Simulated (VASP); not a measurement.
# LaCu2 (P6/mmm) in VASP: single point with r2SCAN

Aim: the single point of LaCu2 with r2SCAN.

Everything below comes from runs of VASP 6.6.1. Logs are shortened: lines on timing, memory, paths and dates and some standing lists are left out, and cuts for length are marked.

**1. The crystal as given**

The structure is hexagonal, space group P6/mmm (No. 191). The conventional cell has a = 4.297 Å, b = 4.297 Å, c = 3.878 Å, α = 90.00°, β = 90.00°, γ = 120.00°. La (site symmetry 6/mmm) has 12 Cu at 3.15 Å as nearest neighbours. Cu (site symmetry -6m2) has 3 Cu at 2.48 Å as nearest neighbours.

The cell comes from a database or a generator and needn't be the stable form of this composition.

**2. Single point, r2SCAN**

Input file POSCAR:

```
LaCu2
1.0
    4.2967711873      0.0000000000      0.0000000000
   -2.1483855937      3.7211130025      0.0000000000
    0.0000000000      0.0000000000      3.8782521102
La Cu
1 2
Direct
    0.0000000000      0.0000000000      0.0000000000
    0.3333333333      0.6666666667      0.5000000000
    0.6666666667      0.3333333333      0.5000000000
```

Input file INCAR.step1:

```
SYSTEM = LaCu2
PREC = Accurate
ENCUT = 520
ISMEAR = 0
SIGMA = 0.1
LREAL = .FALSE.
LASPH = .TRUE.
NELM = 100
NBANDS = 24
GGA = PE
ALGO = Normal
EDIFF = 1E-4
LWAVE = .TRUE.
LCHARG = .FALSE.
```

Input file INCAR.step2:

```
SYSTEM = LaCu2
PREC = Accurate
ENCUT = 520
EDIFF = 1E-7
ISMEAR = 0
SIGMA = 0.1
LREAL = .FALSE.
LASPH = .TRUE.
NELM = 100
ALGO = Normal
ISIF = 2
LWAVE = .FALSE.
LCHARG = .FALSE.
METAGGA = R2SCAN
LMIXTAU = .TRUE.
NBANDS = 24
ISTART = 1
```

Input file KPOINTS:

```
Automatic mesh
0
G
  12 12 12
  0 0 0
```

Potentials or basis: VASP PAW PBE potentials, release 64 (La, Cu).

On the command line:

```
$ cat potpaw_PBE.64/La/POTCAR potpaw_PBE.64/Cu/POTCAR > POTCAR
$ cp INCAR.step1 INCAR
$ mpirun -np 1 vasp_std > vasp.out
$ cp INCAR.step2 INCAR
$ mpirun -np 1 vasp_std > vasp.out
```

OUTCAR:

```text
SYSTEM = LaCu2
   PREC = Accurate
   ENCUT = 520
   EDIFF = 1E-7
   ISMEAR = 0
   LREAL = .FALSE.
   LASPH = .TRUE.
   NELM = 100
   ISIF = 2
   METAGGA = R2SCAN
   ISTART = 1

 ion  position               nearest neighbor table
   1  0.000  0.000  0.000-   2 3.15   3 3.15   2 3.15   3 3.15   3 3.15   3 3.15   2 3.15   2 3.15
                             3 3.15   3 3.15   2 3.15   2 3.15
   2  0.333  0.667  0.500-   3 2.48   3 2.48   3 2.48   1 3.15   1 3.15   1 3.15   1 3.15   1 3.15
                             1 3.15
   3  0.667  0.333  0.500-   2 2.48   2 2.48   2 2.48   1 3.15   1 3.15   1 3.15   1 3.15   1 3.15
                             1 3.15

  LATTYP: Found a hexagonal cell.
 ALAT       =     4.2967711873
 C/A-ratio  =     0.9025968433

  Lattice vectors:

 A1 = (   4.2967711873,   0.0000000000,   0.0000000000)
 A2 = (  -2.1483855937,   3.7211130025,   0.0000000000)
 A3 = (   0.0000000000,   0.0000000000,   3.8782521102)

Analysis of symmetry for initial positions (statically):
=====================================================================
 Subroutine PRICEL returns:
 Original cell was already a primitive cell.

 Routine SETGRP: Setting up the symmetry group for a
 hexagonal supercell.

 Subroutine GETGRP returns: Found 24 space group operations
 (whereof 24 operations were pure point group operations)
 out of a pool of 24 trial point group operations.

The static configuration has the point symmetry D_6h.

Analysis of symmetry for dynamics (positions and initial velocities):
=====================================================================
 Subroutine PRICEL returns:
 Original cell was already a primitive cell.

 Routine SETGRP: Setting up the symmetry group for a
 hexagonal supercell.

 Subroutine GETGRP returns: Found 24 space group operations
 (whereof 24 operations were pure point group operations)
 out of a pool of 24 trial point group operations.

The dynamic configuration has the point symmetry D_6h.

 Subroutine INISYM returns: Found 24 space group operations
 (whereof 24 operations are pure point group operations),
 and found     1 'primitive' translations

----------------------------------------------------------------------------------------

                                     Primitive cell

  volume of cell :      62.0085

  direct lattice vectors                    reciprocal lattice vectors
     4.296771187  0.000000000  0.000000000     0.232732896  0.134368400  0.000000000
    -2.148385594  3.721113003  0.000000000     0.000000000  0.268736800  0.000000000
     0.000000000  0.000000000  3.878252110     0.000000000  0.000000000  0.257848116

  length of vectors
     4.296771187  4.296771187  3.878252110     0.268736800  0.268736800  0.257848116

  position of ions in fractional coordinates (direct lattice)
     0.000000000  0.000000000  0.000000000
     0.333333333  0.666666667  0.500000000
     0.666666667  0.333333333  0.500000000

  ion indices of the primitive-cell ions
   primitive index   ion index
                 1           1
                 2           2
                 3           3

----------------------------------------------------------------------------------------

 KPOINTS: Automatic mesh

Automatic generation of k-mesh.
 Grid dimensions read from file:
 generate k-points for:   12   12   12

 Generating k-lattice:

  Cartesian coordinates                     Fractional coordinates (reciprocal lattice)
     0.019394408  0.011197367  0.000000000     0.083333333 -0.000000000  0.000000000
     0.000000000  0.022394733  0.000000000     0.000000000  0.083333333  0.000000000
     0.000000000  0.000000000  0.021487343     0.000000000  0.000000000  0.083333333

  Length of vectors
     0.022394733  0.022394733  0.021487343

  Shift w.r.t. Gamma in fractional coordinates (k-lattice)
     0.000000000  0.000000000  0.000000000

 Subroutine IBZKPT returns following result:
 ===========================================

 Found    133 irreducible k-points:

 Following reciprocal coordinates:
            Coordinates               Weight
  0.000000  0.000000  0.000000      1.000000
  0.083333 -0.000000  0.000000      6.000000
  0.166667  0.000000  0.000000      6.000000
  0.250000  0.000000  0.000000      6.000000
  0.333333 -0.000000  0.000000      6.000000
  0.416667  0.000000  0.000000      6.000000
[... 16 lines left out ...]
  0.250000  0.000000  0.083333     12.000000
  0.333333 -0.000000  0.083333     12.000000
 [... further k-points ...]
   k-points           NKPTS =    133   k-points in BZ     NKDIM =    133   number of bands    NBANDS=     24
   number of dos      NEDOS =    301   number of ions     NIONS =      3
   total plane-waves  NPLWV =  30720
   dimension x,y,z NGX =    32 NGY =   32 NGZ =   30
   dimension x,y,z NGXF=    64 NGYF=   64 NGZF=   60
   ions per type =               1   2
   NGX,Y,Z   is equivalent  to a cutoff of  12.38, 12.38, 12.86 a.u.
   NGXF,Y,Z  is equivalent  to a cutoff of  24.76, 24.76, 25.72 a.u.
 SYSTEM =  LaCu2
   PREC   = accura    normal or accurate (medium, high low for compatibility)
   ISTART =      1    job   : 0-new  1-cont  2-samecut
   ICHARG =      0    charge: 1-file 2-atom 10-const
   ISPIN  =      1    spin polarized calculation?
   LNONCOLLINEAR =      F non collinear calculations
   LSORBIT =      F    spin-orbit coupling
   LASPH  =      T    aspherical Exc in radial PAW
   ENCUT  =  520.0 eV  38.22 Ry    6.18 a.u.   7.99  7.99  7.21*2*pi/ulx,y,z
   NELM   =    100;   NELMIN=  2; NELMDL=  0     # of ELM steps
   EDIFF  = 0.1E-06   stopping-criterion for ELM
   LREAL  =      F    real-space projection
   EDIFFG = 0.1E-05   stopping-criterion for IOM
   NSW    =      0    number of steps for IOM
   IBRION =     -1    ionic relax: 0-MD 1-quasi-New 2-CG
   NFREE  =      0    steps in history (QN), initial steepest desc. (CG)
   ISIF   =      2    stress and relaxation
   ISYM   =      2    0-nonsym 1-usesym 2-fastsym
   POTIM  = 0.5000    time-step for ionic-motion
   TEBEG  =    0.0;   TEEND  =   0.0 temperature during run
   PSTRESS=    0.0 pullay stress
   NELECT =      33.0000    total number of electrons
   NUPDOWN=      -1.0000    fix difference up-down
   EMIN   =  10.00;   EMAX   =-10.00  energy-range for DOS
   EFERMI =   0.00;   METHOD = LEGACY
   ISMEAR =     0;   SIGMA  =   0.10  broadening in eV -4-tet -1-fermi 0-gaus
   EFERMI_NEDOS =   21; number of points for ismear=-14 and -15
   IALGO  =     38    algorithm
   IMIX   =      4    mixing-type and parameters
     AMIX     =   0.40;   BMIX     =  1.00
     AMIX_MAG =   1.60;   BMIX_MAG =  1.00
  volume/ion in A,a.u.               =      20.67       139.48
  Fermi-wavevector in a.u.,A,eV,Ry     =   1.326669  2.507040 23.946927  1.760049
  Thomas-Fermi vector in A             =   2.456038
   LORBIT       =      0    0 simple, 1 ext, 2 COOP (PROOUT), +10 PAW based schemes
   METAGGA = R2SCAN    functional components
   LHFCALC =     F    Hartree Fock is set to
   AEXX    =    0.0000 exact exchange contribution
   IVDW    =     0    specifies the selected vdW correction
   LEPSILON=     F    determine dielectric tensor
   LRPA    =     F    only Hartree local field effects (RPA)
 non-spin polarized calculation
 Gauss-broadening in eV      SIGMA  =   0.10
  energy-cutoff  :      520.00
  volume of cell :       62.01
 maximum number of plane-waves:      1692
 NGX is ok and might be reduce to    32
   NGX = 15   NGY = 15   NGZ = 15

 number of electron      32.9999984 magnetization

 Free energy of the ion-electron system (eV)
  ---------------------------------------------------
  ext. energy  EPLUGINS =         0.00000000
  ---------------------------------------------------
  free energy    TOTEN  =       -52.00432990 eV

  energy without entropy =      -51.99528009  energy(sigma->0) =      -51.99980499

 E-fermi :   7.6169     XC(G=0): -11.4316

 val. band max:        7.6109607646   @ k =   0.2500   0.2500   0.4167
 cond. band min:       7.6333234315   @ k =   0.1667   0.0833   0.4167
 fundamental gap:      0.0223626669
 Fermi energy:         7.6169223776

 k-point     1 :       0.0000    0.0000    0.0000
  band No.  band energies     occupation
      1     -26.3166      2.00000
      2      -9.4700      2.00000
      3      -9.4700      2.00000
      4      -9.3671      2.00000
      5       0.8938      2.00000
      6       3.5409      2.00000
[... 16 lines left out ...]
     23      10.1410      0.00000
     24      10.1410      0.00000

 k-point     2 :       0.0833   -0.0000    0.0000
  band No.  band energies     occupation
      1     -26.3146      2.00000
      2      -9.4992      2.00000
      3      -9.4758      2.00000
      4      -9.3646      2.00000
      5       1.0052      2.00000
      6       3.5779      2.00000
[... 16 lines left out ...]
     23      10.1282      0.00000
     24      10.1431      0.00000

 k-point     3 :       0.1667    0.0000    0.0000
  band No.  band energies     occupation
      1     -26.3092      2.00000
      2      -9.5773      2.00000
      3      -9.4914      2.00000
      4      -9.3575      2.00000
      5       1.3252      2.00000
      6       3.6778      2.00000
[... 16 lines left out ...]
     23      10.0928      0.00000
     24      10.1490      0.00000

 k-point     4 :       0.2500    0.0000    0.0000
  band No.  band energies     occupation
      1     -26.3017      2.00000
      2      -9.6808      2.00000
      3      -9.5126      2.00000
      4      -9.3479      2.00000
      5       1.8142      2.00000
      6       3.6950      2.00000
[... 16 lines left out ...]
     23      10.0389      0.00000
     24      10.1571      0.00000

 k-point     5 :       0.3333   -0.0000    0.0000
  band No.  band energies     occupation
      1     -26.2943      2.00000
      2      -9.7808      2.00000
      3      -9.5337      2.00000
      4      -9.3382      2.00000
      5       2.4099      2.00000
      6       3.5189      2.00000
[... 16 lines left out ...]
     23      10.0700      0.00000
     24      10.1654      0.00000

 k-point     6 :       0.4167    0.0000    0.0000
  band No.  band energies     occupation
      1     -26.2888      2.00000
      2      -9.8519      2.00000
      3      -9.5490      2.00000
      4      -9.3311      2.00000
      5       3.0034      2.00000
      6       3.4158      2.00000
[... 16 lines left out ...]
     23      10.1070      0.00000
     24      10.1715      0.00000
[... 379 lines left out ...]
 k-point    21 :       0.0833   -0.0000    0.0833
  band No.  band energies     occupation
      1     -26.3113      2.00000
      2      -9.4944      2.00000
      3      -9.4710      2.00000
      4      -9.4131      2.00000
      5       1.1092      2.00000
      6       3.6089      2.00000
[... 16 lines left out ...]
     23      10.1287      0.00000
     24      10.1407      0.00000

 k-point    22 :       0.1667    0.0000    0.0833
  band No.  band energies     occupation
      1     -26.3059      2.00000
      2      -9.5719      2.00000
      3      -9.4867      2.00000
      4      -9.4047      2.00000
      5       1.4169      2.00000
      6       3.7066      2.00000
[... 16 lines left out ...]
     23      10.0962      0.00000
     24      10.1417      0.00000

 k-point    23 :       0.2500    0.0000    0.0833
  band No.  band energies     occupation
      1     -26.2985      2.00000
      2      -9.6742      2.00000
      3      -9.5079      2.00000
      4      -9.3936      2.00000
      5       1.8844      2.00000
      6       3.7070      2.00000
[... 16 lines left out ...]
     23      10.0607      0.00000
     24      10.1471      0.00000

 k-point    24 :       0.3333   -0.0000    0.0833
  band No.  band energies     occupation
      1     -26.2911      2.00000
      2      -9.7731      2.00000
      3      -9.5291      2.00000
      4      -9.3825      2.00000
      5       2.4486      2.00000
      6       3.5440      2.00000
[... 16 lines left out ...]
     23      10.0844      0.00000
     24      10.1555      0.00000

 [... further k-points ...]

------------------------ aborting loop because EDIFF is reached ----------------------------------------

  FORCE on cell =-STRESS in cart. coord.  units (eV):
  Direction    XX          YY          ZZ          XY          YZ          ZX
  --------------------------------------------------------------------------------------
  -------------------------------------------------------------------------------------
  Total        0.0269530      0.0269530     -0.0012485     -0.0000000     -0.0000000     -0.0000000
  in kB        0.6964128      0.6964128     -0.0322593     -0.0000000     -0.0000000     -0.0000000
  external PRESSURE =       0.4535221 kB  Pullay stress =       0.0000000 kB

 VOLUME and BASIS-vectors are now :
 -----------------------------------------------------------------------------
  energy-cutoff  :      520.00
  volume of cell :       62.01
      direct lattice vectors                 reciprocal lattice vectors
     4.296771187  0.000000000  0.000000000     0.232732896  0.134368400  0.000000000
    -2.148385594  3.721113003  0.000000000     0.000000000  0.268736800  0.000000000
     0.000000000  0.000000000  3.878252110     0.000000000  0.000000000  0.257848116

 POSITION                                       TOTAL-FORCE (eV/Angst)
 -----------------------------------------------------------------------------------
      0.00000      0.00000      0.00000        -0.000000      0.000000      0.000000
     -0.00000      2.48074      1.93913         0.000000      0.000000     -0.000000
      2.14839      1.24037      1.93913        -0.000000      0.000000      0.000000
 -----------------------------------------------------------------------------------
    total drift:                                0.000000      0.000000     -0.000000

  FREE ENERGIE OF THE ION-ELECTRON SYSTEM (eV)
  ---------------------------------------------------
  free  energy   TOTEN  =       -52.0043298983 eV

  energy  without entropy=      -51.9952800916  energy(sigma->0) =      -51.99980499
```

Run time: 17 min. Hardware: 1 thread of AMD EPYC 7R43 (Zen 3), shared host; peak memory 0.31 GiB.

Results:

- Free energy: -52.0043 eV
- Pressure: 0.0 GPa
- Band gap on the k mesh: none (metal or under the smearing width)

Levels at points of the mesh, in eV from the Fermi level:
```
           k point  band 13  band 14  band 15  band 16  band 17  band 18  band 19  band 20
(0.00, 0.00, 0.00)    -2.97    -2.85    -2.85     0.32     0.32     0.68     1.90     1.94
(0.50, 0.00, 0.00)    -3.05    -2.64    -2.51    -1.80     0.74     1.23     1.41     2.23
(0.00, 0.00, 0.50)    -2.70    -2.70    -2.67    -2.64     1.79     1.79     1.89     2.22
(0.50, 0.00, 0.50)    -2.71    -2.48    -2.12    -1.09    -0.71    -0.61     1.16     2.29
```

Caveat: the PAW data sets were made with another functional, which shifts forces and pressure a little.
